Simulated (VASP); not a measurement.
# A slab model of a few sheets of TiTe2, part 2 of 3

Aim: model a few sheets of TiTe2 by a slab and find how far its highest filled level lies below the vacuum.

VASP 6.6.1; LDA, no spin polarisation; plane waves and PAW (Te, Ti).

So far. Step 2 (Surface relaxation): The run ended after 14 ionic steps, 0.052 eV below its first step, once the forces on the free atoms met EDIFFG = -0.03.

## 3. Potential and states of the slab

A static run writes the electrostatic potential without exchange and correlation (LVHAR), which is flat in the vacuum and gives the level to count from. The dipole correction cancels the field that unlike faces would set up across the vacuum.

INCAR

```
SYSTEM = TiTe2
PREC = Normal
ENCUT = 300
EDIFF = 1E-06
NELM = 120
ISMEAR = 0
SIGMA = 0.05
LREAL = .FALSE.
ALGO = Fast
GGA = CA
NBANDS = 32
LASPH = .TRUE.
LORBIT = 11
LWAVE = .TRUE.
LCHARG = .TRUE.
IDIPOL = 3
LDIPOL = .TRUE.
DIPOL = 0.5 0.5 0.5
LVHAR = .TRUE.
LVACPOTAV = .TRUE.
LELF = .TRUE.
NEDOS = 1500
```

POSCAR

```
TiTe2
1.0
    3.7770000000      0.0000000000      0.0000000000
   -1.8885000000      3.2709779500      0.0000000000
    0.0000000000      0.0000000000     24.9133488000
Te Ti
4 2
Direct
    0.6666666670      0.3333333330      0.6915118156
    0.3333333330      0.6666666670      0.5581610726
    0.6666666670      0.3333333330      0.4418389274
    0.3333333330      0.6666666670      0.3084881844
    0.0000000000      0.0000000000      0.6243157997
    0.0000000000      0.0000000000      0.3756842003
```

KPOINTS

```
Automatic mesh
0
Gamma
9 9 1
0 0 0
```

KPOINTS_OPT

```
Line mode
14
Line-mode
Reciprocal
  0.00000000   0.00000000   0.00000000 GAMMA
  0.50000000   0.00000000   0.00000000 M

  0.50000000   0.00000000   0.00000000 M
  0.33333333   0.33333333   0.00000000 K

  0.33333333   0.33333333   0.00000000 K
  0.00000000   0.00000000   0.00000000 GAMMA
```

Potentials, in the order of the species: Te and Ti (LDA family, release 64).

Run with:

```console
$ mpirun -np 2 vasp_std
```

Output:

```text
[banner, memory and clock lines left out]
running    2 mpi-ranks, on    1 nodes
 distrk:  each k-point on    2 cores,    1 groups
 distr:  one band on    1 cores,    2 groups

 POSCAR found type information on POSCAR TeTi
 POSCAR found :  2 types and       6 ions
 LDA part: xc-table for (Slater(with rela. corr.)+CA(PZ))
 , standard interpolation
 POSCAR, INCAR and KPOINTS ok, starting setup
 FFT: planning ... GRIDC
 FFT: planning ... GRID_SOFT
 FFT: planning ... GRID
 WAVECAR not read
 entering main loop
       N       E                     dE             d eps       ncg     rms          rms(c)
DAV:   1     0.148849206955E+03    0.14885E+03   -0.73511E+03   768   0.492E+02
DAV:   2    -0.206862917418E+02   -0.16954E+03   -0.15569E+03   872   0.130E+02
DAV:   3    -0.398946999940E+02   -0.19208E+02   -0.18723E+02   968   0.474E+01
DAV:   4    -0.407101530561E+02   -0.81545E+00   -0.81477E+00  1008   0.108E+01
DAV:   5    -0.407251894342E+02   -0.15036E-01   -0.15036E-01  1064   0.175E+00    0.197E+01
RMM:   6    -0.401897331863E+02    0.53546E+00   -0.24784E+01   832   0.217E+01    0.138E+01
RMM:   7    -0.382333911384E+02    0.19563E+01   -0.56239E+00   770   0.936E+00    0.116E+01
RMM:   8    -0.361973069327E+02    0.20361E+01   -0.21149E+00   800   0.712E+00    0.119E+00
RMM:   9    -0.361971960745E+02    0.11086E-03   -0.13382E-01   900   0.132E+00    0.595E-01
RMM:  10    -0.361931849903E+02    0.40111E-02   -0.19526E-02   938   0.646E-01    0.337E-01
RMM:  11    -0.361938343255E+02   -0.64934E-03   -0.68149E-03   904   0.363E-01    0.282E-01
RMM:  12    -0.361933741684E+02    0.46016E-03   -0.32662E-03   949   0.282E-01    0.129E-01
RMM:  13    -0.361937410193E+02   -0.36685E-03   -0.80200E-04   895   0.143E-01    0.962E-02
RMM:  14    -0.361936838435E+02    0.57176E-04   -0.31438E-04   930   0.852E-02    0.207E-02
RMM:  15    -0.361938298137E+02   -0.14597E-03   -0.91094E-05   922   0.426E-02    0.254E-02
RMM:  16    -0.361939196395E+02   -0.89826E-04   -0.64716E-05   927   0.251E-02    0.155E-02
RMM:  17    -0.361939416425E+02   -0.22003E-04   -0.11623E-05   905   0.135E-02    0.957E-03
RMM:  18    -0.361939576083E+02   -0.15966E-04   -0.60577E-06   856   0.996E-03    0.313E-03
RMM:  19    -0.361939833508E+02   -0.25742E-04   -0.17797E-06   741   0.510E-03    0.306E-03
RMM:  20    -0.361940016479E+02   -0.18297E-04   -0.88931E-07   690   0.291E-03    0.219E-03
RMM:  21    -0.361940154312E+02   -0.13783E-04   -0.43992E-07   655   0.206E-03    0.814E-04
RMM:  22    -0.361940201283E+02   -0.46972E-05   -0.15496E-07   584   0.127E-03    0.871E-04
RMM:  23    -0.361940226048E+02   -0.24764E-05   -0.67335E-08   488   0.939E-04    0.401E-04
RMM:  24    -0.361940231441E+02   -0.53932E-06   -0.19382E-08   367   0.744E-04
|                                                                             |
|           W    W    AA    RRRRR   N    N  II  N    N   GGGG   !!!           |
|           W    W   A  A   R    R  NN   N  II  NN   N  G    G  !!!           |
|           W    W  A    A  R    R  N N  N  II  N N  N  G       !!!           |
|           W WW W  AAAAAA  RRRRR   N  N N  II  N  N N  G  GGG   !            |
|           WW  WW  A    A  R   R   N   NN  II  N   NN  G    G                |
|           W    W  A    A  R    R  N    N  II  N    N   GGGG   !!!           |
|                                                                             |
|     Did not find any points to average over, which means that no vacuum     |
|     field-free region was found. Please increase the size of  your cell     |
|     in the dimension of the dipole correction to obtain accurate            |
|     workfunction values.                                                    |
|                                                                             |

   1 F= -.36194023E+02 E0= -.36192022E+02  d E =-.400322E-02
 Start KPOINTS_OPT (optional k-point list driver)
k-point batch [1-12\42]
       N       E                     dE             ncg
DAV:   1     0.517272507781E+03   -0.28577E+04      768
DAV:   2    -0.130938270696E+04   -0.18267E+04      888
DAV:   3    -0.149770063990E+04   -0.18832E+03      984
DAV:   4    -0.150600681970E+04   -0.83062E+01      984
DAV:   5    -0.150615828285E+04   -0.15146E+00     1088
DAV:   6    -0.150616275710E+04   -0.44742E-02     1008
DAV:   7    -0.150616291140E+04   -0.15430E-03     1088
DAV:   8    -0.150616291833E+04   -0.69366E-05      864
DAV:   9    -0.150616291862E+04   -0.28945E-06      656
[...]
k-point batch [37-42\42]
       N       E                     dE             ncg
DAV:   1     0.398113434752E+04   -0.21217E+03      384
DAV:   2     0.307551461877E+04   -0.90562E+03      456
DAV:   3     0.298750194644E+04   -0.88013E+02      488
DAV:   4     0.298374231103E+04   -0.37596E+01      504
DAV:   5     0.298366414441E+04   -0.78167E-01      560
DAV:   6     0.298366175839E+04   -0.23860E-02      528
DAV:   7     0.298366167429E+04   -0.84092E-04      560
DAV:   8     0.298366167080E+04   -0.34982E-05      464
DAV:   9     0.298366167066E+04   -0.13502E-06      336
 writing wavefunctions
```

It took 23 s on 2 MPI ranks of Intel Xeon 6975P-C (Granite Rapids), shared host; peak memory 0.33 GiB; 45 s of CPU time.

Parts of OUTCAR (step 3):

```text
The static configuration has the point symmetry D_3d.

 Found     12 irreducible k-points:

   k-points           NKPTS =     12   k-points in BZ     NKDIM =     12   number of bands    NBANDS=     32

   NELECT =      32.0000    total number of electrons

 dipolmoment           0.000000      0.000000      0.000000 electrons x Angstroem

 E-fermi :   0.2995

 k-point     1 :       0.0000    0.0000    0.0000
  band No.  band energies     occupation
    ...
      8      -1.4296      2.00000
      9      -1.4209      2.00000
     10      -1.3710      2.00000
     11      -1.3710      2.00000
     12       0.0850      2.00000
     13       0.6613      0.00000
     14       0.6613      0.00000
     15       0.6711      0.00000
     16       0.6711      0.00000
     17       0.8345      0.00000
    ...

 k-point     2 :       0.1111    0.0000    0.0000
  band No.  band energies     occupation
    ...
     11      -0.8485      2.00000
     12      -0.2876      2.00000
     13      -0.0748      2.00000
     14       0.1991      1.99548
     15       0.2242      1.96682
     16       0.3305      0.38028
     17       0.7265      0.00000
     18       0.8755      0.00000
     19       1.4500      0.00000
     20       1.4945      0.00000
    ...

  Total       -3.4755513     -3.4755513     -0.0670695     -0.0000000      0.0000000      0.0000000
  in kB      -18.0916251    -18.0916251     -0.3491234     -0.0000000      0.0000000      0.0000000
  external PRESSURE =     -12.1774579 kB  Pullay stress =       0.0000000 kB

 POSITION                                       TOTAL-FORCE (eV/Angst)
 -----------------------------------------------------------------------------------
      1.88850      1.09033     17.22788         0.000000      0.000000     -0.007741
     -0.00000      2.18065     13.90566         0.000000      0.000000      0.004154
      1.88850      1.09033     11.00769        -0.000000     -0.000000     -0.004154
     -0.00000      2.18065      7.68547        -0.000000      0.000000      0.007741
      0.00000      0.00000     15.55380         0.000000      0.000000      0.003664
      0.00000      0.00000      9.35955         0.000000      0.000000     -0.003664
 -----------------------------------------------------------------------------------
    total drift:                               -0.000000     -0.000000      0.000000

  FREE ENERGIE OF THE ION-ELECTRON SYSTEM (eV)
  ---------------------------------------------------
  free  energy   TOTEN  =       -36.1940231441 eV

  energy  without entropy=      -36.1900199227  energy(sigma->0) =      -36.19202153

 vacuum level on the upper side and lower side of the slab         5.578         5.578

 total charge
# of ion       s       p       d       tot
------------------------------------------
    1        1.389   2.010   0.036   3.435
    2        1.387   2.013   0.043   3.443
    3        1.387   2.013   0.043   3.443
    4        1.389   2.010   0.036   3.435
    5        0.404   0.603   2.430   3.437
    6        0.404   0.603   2.430   3.437
--------------------------------------------------
tot          6.361   9.252   5.017  20.630

[... 6 parts as in an earlier step ...]

[... 6 further parts left out ...]
```

Numbers from this step:

```
electronic cycles                          : 24
Fermi energy                               : 0.2995 eV
DOS at the Fermi level                     : 3.041 states/eV/cell
vacuum levels                              : 5.578, 5.578 eV
work functions of the upper and lower face : 5.279, 5.279 eV
```

Electronic bands along the path, in eV, zero at the Fermi level; # counts the bands kept:

```csv
point,#9,#10,#11,#12,#13,#14,#15,#16
Γ,0.36,0.36,0.37,0.37,0.54,0.91,0.91,1.14
0.46 of the way,-1.05,-0.62,-0.45,-0.32,0.21,0.35,1.23,1.30
M,-1.77,-1.15,-0.94,-0.63,-0.11,0.06,1.10,1.10
0.54 of the way,-1.99,-1.91,-1.65,-1.41,0.56,0.76,1.17,1.19
K,-2.06,-2.06,-1.64,-1.64,0.90,0.90,1.10,1.10
0.46 of the way,-1.57,-1.52,-1.01,-0.74,0.51,0.61,1.10,1.30
Γ,0.36,0.36,0.37,0.37,0.54,0.91,0.91,1.14
```

Of the projections kept (Te, Ti), the largest for each band there; the rest of the weight can lie on other orbitals:

```csv
point,#9,#10,#11,#12,#13,#14,#15,#16
Γ,Ti 0.97,Ti 0.97,Ti 0.98,Ti 0.98,Ti 0.93,Te 0.91,Te 0.91,Te 0.90
M,Ti 0.60,Te 0.75,Te 0.76,Te 0.78,Ti 0.89,Ti 0.83,Ti 1.00,Ti 1.00
K,Te 0.59,Te 0.59,Te 0.54,Te 0.54,Ti 0.97,Ti 0.97,Ti 0.93,Ti 0.93
Γ,Ti 0.97,Ti 0.97,Ti 0.98,Ti 0.98,Ti 0.93,Te 0.91,Te 0.91,Te 0.90
```

The density of states has structure finer than the step of the table below, so its rows give means over 1 eV, whole bins alone (the curve runs from -12.0 to 7.92 eV). Peaks (eV: height): total -10.4: 12.5, -1.7: 13.5, 1.3: 23.3, 3.3: 10.5; Te s -11.5: 2.09, -11.0: 3.48, -10.7: 6.88, -10.4: 8.56; Te p -2.4: 3.27, -2.2: 3.16, -1.7: 4.34, -1.1: 3.13; Te d 5.0: 0.709, 5.5: 0.939, 6.2: 0.967, 6.5: 0.899; Ti s -4.4: 0.766, 5.0: 0.643, 5.3: 0.614, 5.5: 0.611.

Means over bins of 0.072 eV. Table of density of states by energy, zero at the Fermi level; means over each step; values in states/eV/cell:

```csv
energy (eV),total,Te s,Te p,Te d,Ti s,Ti p,Ti d
-11,4.12,2.68,0.0258,0.00111,0.0838,0.0919,0.0687
-10,2.83,1.95,0.0120,6.0e-4,0.0115,0.0556,0.0988
-9,0,0,0,0,0,0,0
-8,0,0,0,0,0,0,0
-7,0,0,0,0,0,0,0
-6,0,0,0,0,0,0,0
-5,0.969,0.0118,0.299,0.00234,0.103,0.0132,0.0667
-4,4.80,0.0933,1.54,0.0167,0.287,0.204,0.379
-3,3.87,0.0792,1.26,0.0242,0.139,0.193,0.529
-2,8.26,0.0678,2.73,0.0615,0.0694,0.283,2.32
-1,4.97,0.0588,1.86,0.0372,0.0371,0.315,0.956
0,3.33,0.0228,0.490,0.0501,0.0316,0.0655,1.95
1,8.82,0.0314,0.858,0.0573,0.0765,0.137,6.52
2,2.92,0.0505,0.356,0.0609,0.0171,0.0467,1.82
3,6.00,0.0870,1.11,0.140,0.0533,0.0778,3.20
4,0.249,0.00689,0.0435,0.0156,0.0170,0.00848,0.0588
5,3.50,0.105,0.160,0.297,0.328,0.227,0.158
6,5.50,0.152,0.272,0.575,0.235,0.561,0.291
7,2.89,0.0723,0.191,0.318,0.129,0.382,0.107
```

Zero at the Fermi level. Table of planar average of the electrostatic potential by height:

height (Å), planar average of the electrostatic potential (eV) and a bar from the least value:
```
        0        5.3 ##############################
        1        5.3 ##############################
        2        5.3 ##############################
        3        5.3 ##############################
        4        5.3 ##############################
        5        5.2 ##############################
        6        4.8 #############################
        7       -4.1 ################
        8      -13.2 ###
        9       -2.3 ###################
       10       -2.8 ##################
       11      -15.5 
       12        1.4 ########################
       13        0.1 #######################
       14      -15.4 
       15       -2.5 ###################
       16       -2.3 ###################
       17      -14.2 ##
       18       -2.1 ###################
       19        4.9 #############################
       20        5.3 ##############################
       21        5.3 ##############################
       22        5.3 ##############################
       23        5.3 ##############################
       24        5.3 ##############################
```

Density of states in the PAW spheres, an atom over height of the layer and energy from the Fermi level.

Ten even steps from '0' (0.00 states/eV) to '9' (2.19 states/eV), each cell a mean:
```
090090
030030
010010
121121
232232
362263
363363
242242
121121
121121
221122
111111
012210
011110
000000
000000
000000
000000
000000
000000
000000
000000
```
Columns: height of the layer (Å) from 7.7 to 17.2 (not evenly spaced); rows upwards: energy from the Fermi level (eV) from -7.9 to 0.5.

ELF in the ca plane at fractional y = 0.000, with atoms of Ti within 0.2 Å of it. It is the smooth field of the valence electrons, not physical close to the nuclei.

Values, 6 rows by 16 columns, each cell a mean:
```
0.00 0.00 0.00 0.00 0.00 0.02 0.12 0.26 0.08 0.05 0.25 0.12 0.06 0.25 0.12 0.03
0.00 0.00 0.00 0.00 0.01 0.13 0.48 0.66 0.33 0.27 0.65 0.39 0.23 0.64 0.45 0.18
0.00 0.00 0.00 0.00 0.03 0.33 0.75 0.78 0.52 0.47 0.78 0.59 0.39 0.79 0.63 0.38
0.00 0.00 0.00 0.01 0.03 0.27 0.69 0.76 0.47 0.42 0.76 0.55 0.35 0.76 0.59 0.32
0.00 0.00 0.00 0.05 0.01 0.07 0.32 0.52 0.23 0.18 0.51 0.27 0.15 0.50 0.32 0.11
0.00 0.00 0.00 0.00 0.00 0.01 0.07 0.16 0.03 0.02 0.14 0.07 0.03 0.15 0.05 0.01
```
Columns run along c (16.0 Å, from fractional 0.02 to 0.66 of the cell), rows up along a (3.8 Å). Atoms in or near the plane, at fractional coordinates: Ti at (0.62, 0.00), Ti at (0.38, 0.00).

Valence density in the ca plane at fractional y = 0.000, with atoms of Ti within 0.2 Å of it. It is the smooth field of the valence electrons, not physical close to the nuclei.

Values in units of 1e-1 e/Å³, 6 rows by 16 columns, each cell a mean:
```
0.0 0.0 0.0 0.0 0.0 0.1 0.4 1.2 4.2 5.3 1.3 0.5 0.3 1.0 3.0 6.4
0.0 0.0 0.0 0.0 0.0 0.1 0.9 2.2 2.0 2.0 2.3 1.2 0.8 2.1 2.2 1.9
0.0 0.0 0.0 0.0 0.0 0.2 1.6 3.3 2.0 1.7 3.3 2.1 1.3 3.2 2.4 1.5
0.0 0.0 0.0 0.0 0.0 0.2 1.4 3.1 1.9 1.7 3.1 1.9 1.2 3.0 2.3 1.5
0.0 0.0 0.0 0.0 0.0 0.1 0.7 1.8 2.5 2.6 2.0 0.9 0.6 1.6 2.3 2.7
0.0 0.0 0.0 0.0 0.0 0.1 0.3 1.0 4.9 6.5 1.2 0.5 0.3 0.9 3.2 8.0
```
Columns run along c (16.0 Å, from fractional 0.02 to 0.66 of the cell), rows up along a (3.8 Å). Atoms in or near the plane, at fractional coordinates: Ti at (0.62, 0.00), Ti at (0.38, 0.00).

Electrostatic potential energy in the ca plane at fractional y = 0.000, with atoms of Ti within 0.2 Å of it. With pseudopotentials it is smooth inside the atoms' cores, unlike the true potential.

Ten even steps from '0' (-12 eV) to '9' (6 eV), each cell a mean:
```
99999999999999999999862000026899999998630000
99999999999999999998874200246889999988742001
99999999999999999987666533466678898876665334
99999999999999999875456777765456888754567777
99999999999999999864346788764346888643467888
99999999999999999864456777764346888653467777
99999999999999999876666655666567898765666556
99999999999999999988775322356788999887753223
99999999999999999999863100136889999988631000
99999999999999999999862000026899999998620000
```
Columns run along c (16.0 Å, from fractional 0.02 to 0.66 of the cell; values clipped at the 3rd and 97th percentile), rows up along a (3.8 Å). Atoms in or near the plane, at fractional coordinates: Ti at (0.62, 0.00), Ti at (0.38, 0.00).

The map of layer states is cut here 0.5 eV above the Fermi level, so it leaves out the states above that.

The vacuum level lies 5.28 eV above the Fermi level at the upper face; both faces agree, as the slab has next to no dipole.

The program found no field-free point at its default tolerance, but its printed level agrees with the flat part of the planar average.

On this mesh the fine structure of the density of states is sampling noise, and high empty states may be cut by the number of bands.

(Part 2 of 3 ends here.)

[Lines on the potential files, build, host, timing and source positions are cut from VASP's logs without a mark.]

[Logs are printed without paths, hosts, clocks, repeated set-up lines and the standing remarks that a program may print on its own settings, such as how far it seeks lower states.]

[Hosts, paths, dates, database ids (printed as entryN), source tags and the programs' standing remarks are cut or masked in the printed files.]

[Runs that stopped without an error message from VASP are left out.]

[In band tables of VASP the shares of atoms and orbitals are scaled to a sum of 1 inside the atoms' spheres.]
